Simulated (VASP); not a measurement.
# CsRb3 (Pm-3m) in VASP: single point with r2SCAN

Aim: the single point of CsRb3 with r2SCAN.

Everything below comes from runs of VASP 6.6.1. Logs are shortened: lines on timing, memory, paths and dates and some standing lists are left out, and cuts for length are marked.

## (1) The cell of the first run

It takes space group Pm-3m (No. 221, cubic). Conventional cell: a = 7.392 Å, b = 7.392 Å, c = 7.392 Å, α = 90.00°, β = 90.00°, γ = 90.00°.

## (2) Single point, r2SCAN

File POSCAR:

```
CsRb3
1.0
    7.3919660000      0.0000000000      0.0000000000
    0.0000000000      7.3919660000      0.0000000000
    0.0000000000      0.0000000000      7.3919660000
Cs Rb
1 3
Direct
    0.0000000000      0.0000000000      0.0000000000
    0.0000000000      0.5000000000      0.5000000000
    0.5000000000      0.0000000000      0.5000000000
    0.5000000000      0.5000000000      0.0000000000
```

File INCAR.step1:

```
ALGO = Normal ; EDIFF = 1E-4
ENCUT = 520 ; GGA = PE
ISMEAR = 1 ; LASPH = T
LCHARG = F ; LREAL = F
LWAVE = T ; NBANDS = 26
NELM = 60 ; PREC = Accurate
SIGMA = 0.15
```

File INCAR.step2:

```
ALGO = Normal ; EDIFF = 1E-6
ENCUT = 520 ; ISIF = 2
ISMEAR = 1 ; ISTART = 1
LASPH = T ; LCHARG = F
LMIXTAU = T ; LREAL = F
LWAVE = F ; METAGGA = R2SCAN
NBANDS = 26 ; NELM = 60
PREC = Accurate ; SIGMA = 0.15
```

File KPOINTS:

```
k-points
0
Gamma
  4 4 4
```

Potentials or basis: VASP PAW PBE potentials, release 64 (Cs_sv, Rb_sv).

Run with:

```bash
> cat potpaw_PBE.64/Cs_sv/POTCAR potpaw_PBE.64/Rb_sv/POTCAR > POTCAR
> cp INCAR.step1 INCAR
> mpirun -np 1 vasp_std > vasp.out
> cp INCAR.step2 INCAR
> mpirun -np 1 vasp_std > vasp.out
```

OUTCAR:

```text
EDIFF = 1E-6
   ENCUT = 520
   ISIF = 2
   ISMEAR = 1
   ISTART = 1
   LASPH = T
   LREAL = F
   METAGGA = R2SCAN
   NELM = 60
   PREC = Accurate

 ion  position               nearest neighbor table
   1  0.000  0.000  0.000-
   2  0.000  0.500  0.500-   3 5.23   4 5.23   4 5.23   3 5.23   3 5.23   4 5.23   4 5.23   3 5.23

   3  0.500  0.000  0.500-   2 5.23   4 5.23   4 5.23   2 5.23   4 5.23   4 5.23   2 5.23   2 5.23

   4  0.500  0.500  0.000-   2 5.23   3 5.23   2 5.23   3 5.23   3 5.23   3 5.23   2 5.23   2 5.23

  LATTYP: Found a simple cubic cell.
 ALAT       =     7.3919660000

  Lattice vectors:

 A1 = (   7.3919660000,   0.0000000000,   0.0000000000)
 A2 = (   0.0000000000,   7.3919660000,   0.0000000000)
 A3 = (   0.0000000000,   0.0000000000,   7.3919660000)

Analysis of symmetry for initial positions (statically):
=====================================================================
 Subroutine PRICEL returns:
 Original cell was already a primitive cell.

 Routine SETGRP: Setting up the symmetry group for a
 simple cubic supercell.

 Subroutine GETGRP returns: Found 48 space group operations
 (whereof 48 operations were pure point group operations)
 out of a pool of 48 trial point group operations.

The static configuration has the point symmetry O_h .

Analysis of symmetry for dynamics (positions and initial velocities):
=====================================================================
 Subroutine PRICEL returns:
 Original cell was already a primitive cell.

 Routine SETGRP: Setting up the symmetry group for a
 simple cubic supercell.

 Subroutine GETGRP returns: Found 48 space group operations
 (whereof 48 operations were pure point group operations)
 out of a pool of 48 trial point group operations.

The dynamic configuration has the point symmetry O_h .

 Subroutine INISYM returns: Found 48 space group operations
 (whereof 48 operations are pure point group operations),
 and found     1 'primitive' translations

----------------------------------------------------------------------------------------

                                     Primitive cell

  volume of cell :     403.9056
[... 72 lines left out ...]
   ISPIN  =      1    spin polarized calculation?
   LNONCOLLINEAR =      F non collinear calculations
   LSORBIT =      F    spin-orbit coupling
   LASPH  =      T    aspherical Exc in radial PAW
   ENCUT  =  520.0 eV  38.22 Ry    6.18 a.u.  13.74 13.74 13.74*2*pi/ulx,y,z
   NELM   =     60;   NELMIN=  2; NELMDL=  0     # of ELM steps
   EDIFF  = 0.1E-05   stopping-criterion for ELM
   LREAL  =      F    real-space projection
   EDIFFG = 0.1E-04   stopping-criterion for IOM
   NSW    =      0    number of steps for IOM
   IBRION =     -1    ionic relax: 0-MD 1-quasi-New 2-CG
   NFREE  =      0    steps in history (QN), initial steepest desc. (CG)
   ISIF   =      2    stress and relaxation
   ISYM   =      2    0-nonsym 1-usesym 2-fastsym
   POTIM  = 0.5000    time-step for ionic-motion
   TEBEG  =    0.0;   TEEND  =   0.0 temperature during run
   PSTRESS=    0.0 pullay stress
   NELECT =      36.0000    total number of electrons
   NUPDOWN=      -1.0000    fix difference up-down
   EMIN   =  10.00;   EMAX   =-10.00  energy-range for DOS
   EFERMI =   0.00;   METHOD = LEGACY
   ISMEAR =     1;   SIGMA  =   0.15  broadening in eV -4-tet -1-fermi 0-gaus
   EFERMI_NEDOS =   21; number of points for ismear=-14 and -15
   IALGO  =     38    algorithm
   IMIX   =      4    mixing-type and parameters
     AMIX     =   0.40;   BMIX     =  1.00
     AMIX_MAG =   1.60;   BMIX_MAG =  1.00
  volume/ion in A,a.u.               =     100.98       681.42
  Fermi-wavevector in a.u.,A,eV,Ry     =   0.731278  1.381915  7.275949  0.534767
  Thomas-Fermi vector in A             =   1.823455
   LORBIT       =      0    0 simple, 1 ext, 2 COOP (PROOUT), +10 PAW based schemes
   METAGGA = R2SCAN    functional components
   LHFCALC =     F    Hartree Fock is set to
   AEXX    =    0.0000 exact exchange contribution
   IVDW    =     0    specifies the selected vdW correction
   LEPSILON=     F    determine dielectric tensor
   LRPA    =     F    only Hartree local field effects (RPA)
 non-spin polarized calculation
 Methfessel and Paxton  Order N= 1 SIGMA  =   0.15
  energy-cutoff  :      520.00
  volume of cell :      403.91
 maximum number of plane-waves:     11056
 NGX is ok and might be reduce to    56
   NGX = 27   NGY = 27   NGZ = 27

 number of electron      35.9999997 magnetization

 Free energy of the ion-electron system (eV)
  ---------------------------------------------------
  ext. energy  EPLUGINS =         0.00000000
  ---------------------------------------------------
  free energy    TOTEN  =       -66.73086271 eV

  energy without entropy =      -66.72596672  energy(sigma->0) =      -66.72923071

 E-fermi :   0.1251     XC(G=0):  -5.5995

 val. band max:        0.1218904097   @ k =   0.5000   0.5000   0.2500
 cond. band min:       0.1449886457   @ k =   0.2500   0.2500   0.0000
 fundamental gap:      0.0230982360
 Fermi energy:         0.1251035112

 k-point     1 :       0.0000    0.0000    0.0000
  band No.  band energies     occupation
      1     -30.0061      2.00000
      2     -30.0036      2.00000
      3     -30.0036      2.00000
      4     -24.6240      2.00000
      5     -13.5599      2.00000
      6     -13.5599      2.00000
[... 279 lines left out ...]
     25       3.1183     -0.00000
     26       3.1183     -0.00000

------------------------ aborting loop because EDIFF is reached ----------------------------------------

  FORCE on cell =-STRESS in cart. coord.  units (eV):
  Direction    XX          YY          ZZ          XY          YZ          ZX
  --------------------------------------------------------------------------------------
  -------------------------------------------------------------------------------------
  Total        0.0571698      0.0571698      0.0571698      0.0000000      0.0000000      0.0000000
  in kB        0.2267761      0.2267761      0.2267761      0.0000000      0.0000000      0.0000000
  external PRESSURE =       0.2267761 kB  Pullay stress =       0.0000000 kB

 VOLUME and BASIS-vectors are now :
 -----------------------------------------------------------------------------
  energy-cutoff  :      520.00
  volume of cell :      403.91
      direct lattice vectors                 reciprocal lattice vectors
     7.391966000  0.000000000  0.000000000     0.135282008  0.000000000  0.000000000
     0.000000000  7.391966000  0.000000000     0.000000000  0.135282008  0.000000000
     0.000000000  0.000000000  7.391966000     0.000000000  0.000000000  0.135282008

 POSITION                                       TOTAL-FORCE (eV/Angst)
 -----------------------------------------------------------------------------------
      0.00000      0.00000      0.00000         0.000000      0.000000      0.000000
      0.00000      3.69598      3.69598         0.000000      0.000000      0.000000
      3.69598      0.00000      3.69598         0.000000      0.000000      0.000000
      3.69598      3.69598      0.00000         0.000000      0.000000      0.000000
 -----------------------------------------------------------------------------------
    total drift:                                0.000000      0.000000     -0.000000

  FREE ENERGIE OF THE ION-ELECTRON SYSTEM (eV)
  ---------------------------------------------------
  free  energy   TOTEN  =       -66.7308627114 eV

  energy  without entropy=      -66.7259667206  energy(sigma->0) =      -66.72923071
```

OSZICAR.step1:

```text
N       E                     dE             d eps       ncg     rms          rms(c)
DAV:   1     0.267446217088E+03    0.26745E+03   -0.13115E+04   528   0.104E+03
DAV:   2     0.325125146805E+02   -0.23493E+03   -0.23080E+03   694   0.213E+02
DAV:   3    -0.263960926332E+01   -0.35152E+02   -0.34919E+02   818   0.739E+01
DAV:   4    -0.358230866089E+01   -0.94270E+00   -0.93962E+00   636   0.149E+01
DAV:   5    -0.362106536746E+01   -0.38757E-01   -0.38749E-01   828   0.222E+00    0.174E+00
DAV:   6    -0.362343108763E+01   -0.23657E-02   -0.88911E-03   636   0.470E-01    0.105E+00
DAV:   7    -0.362679532433E+01   -0.33642E-02   -0.11670E-02   612   0.464E-01    0.842E-02
DAV:   8    -0.362725559898E+01   -0.46027E-03   -0.73845E-04   546   0.139E-01    0.208E-02
DAV:   9    -0.362728318160E+01   -0.27583E-04   -0.31389E-05   384   0.302E-02
   1 F= -.36272832E+01 E0= -.36258991E+01  d E =-.415215E-02
```

Run time: 5.9 min. Hardware: 1 thread of Intel Xeon Platinum 8488C (Sapphire Rapids), shared host; peak memory 0.49 GiB.

Results:

```yaml
Free_energy: -66.7309 eV
Pressure: 0.0 GPa
Band_gap_on_the_k_mesh: zero (bands 18 and 19 overlap by 0.74 eV)
```

Caveat: the PAW data sets were made with another functional, which shifts forces and pressure a little; spin-orbit coupling is left out, which moves the levels of the heavy elements.
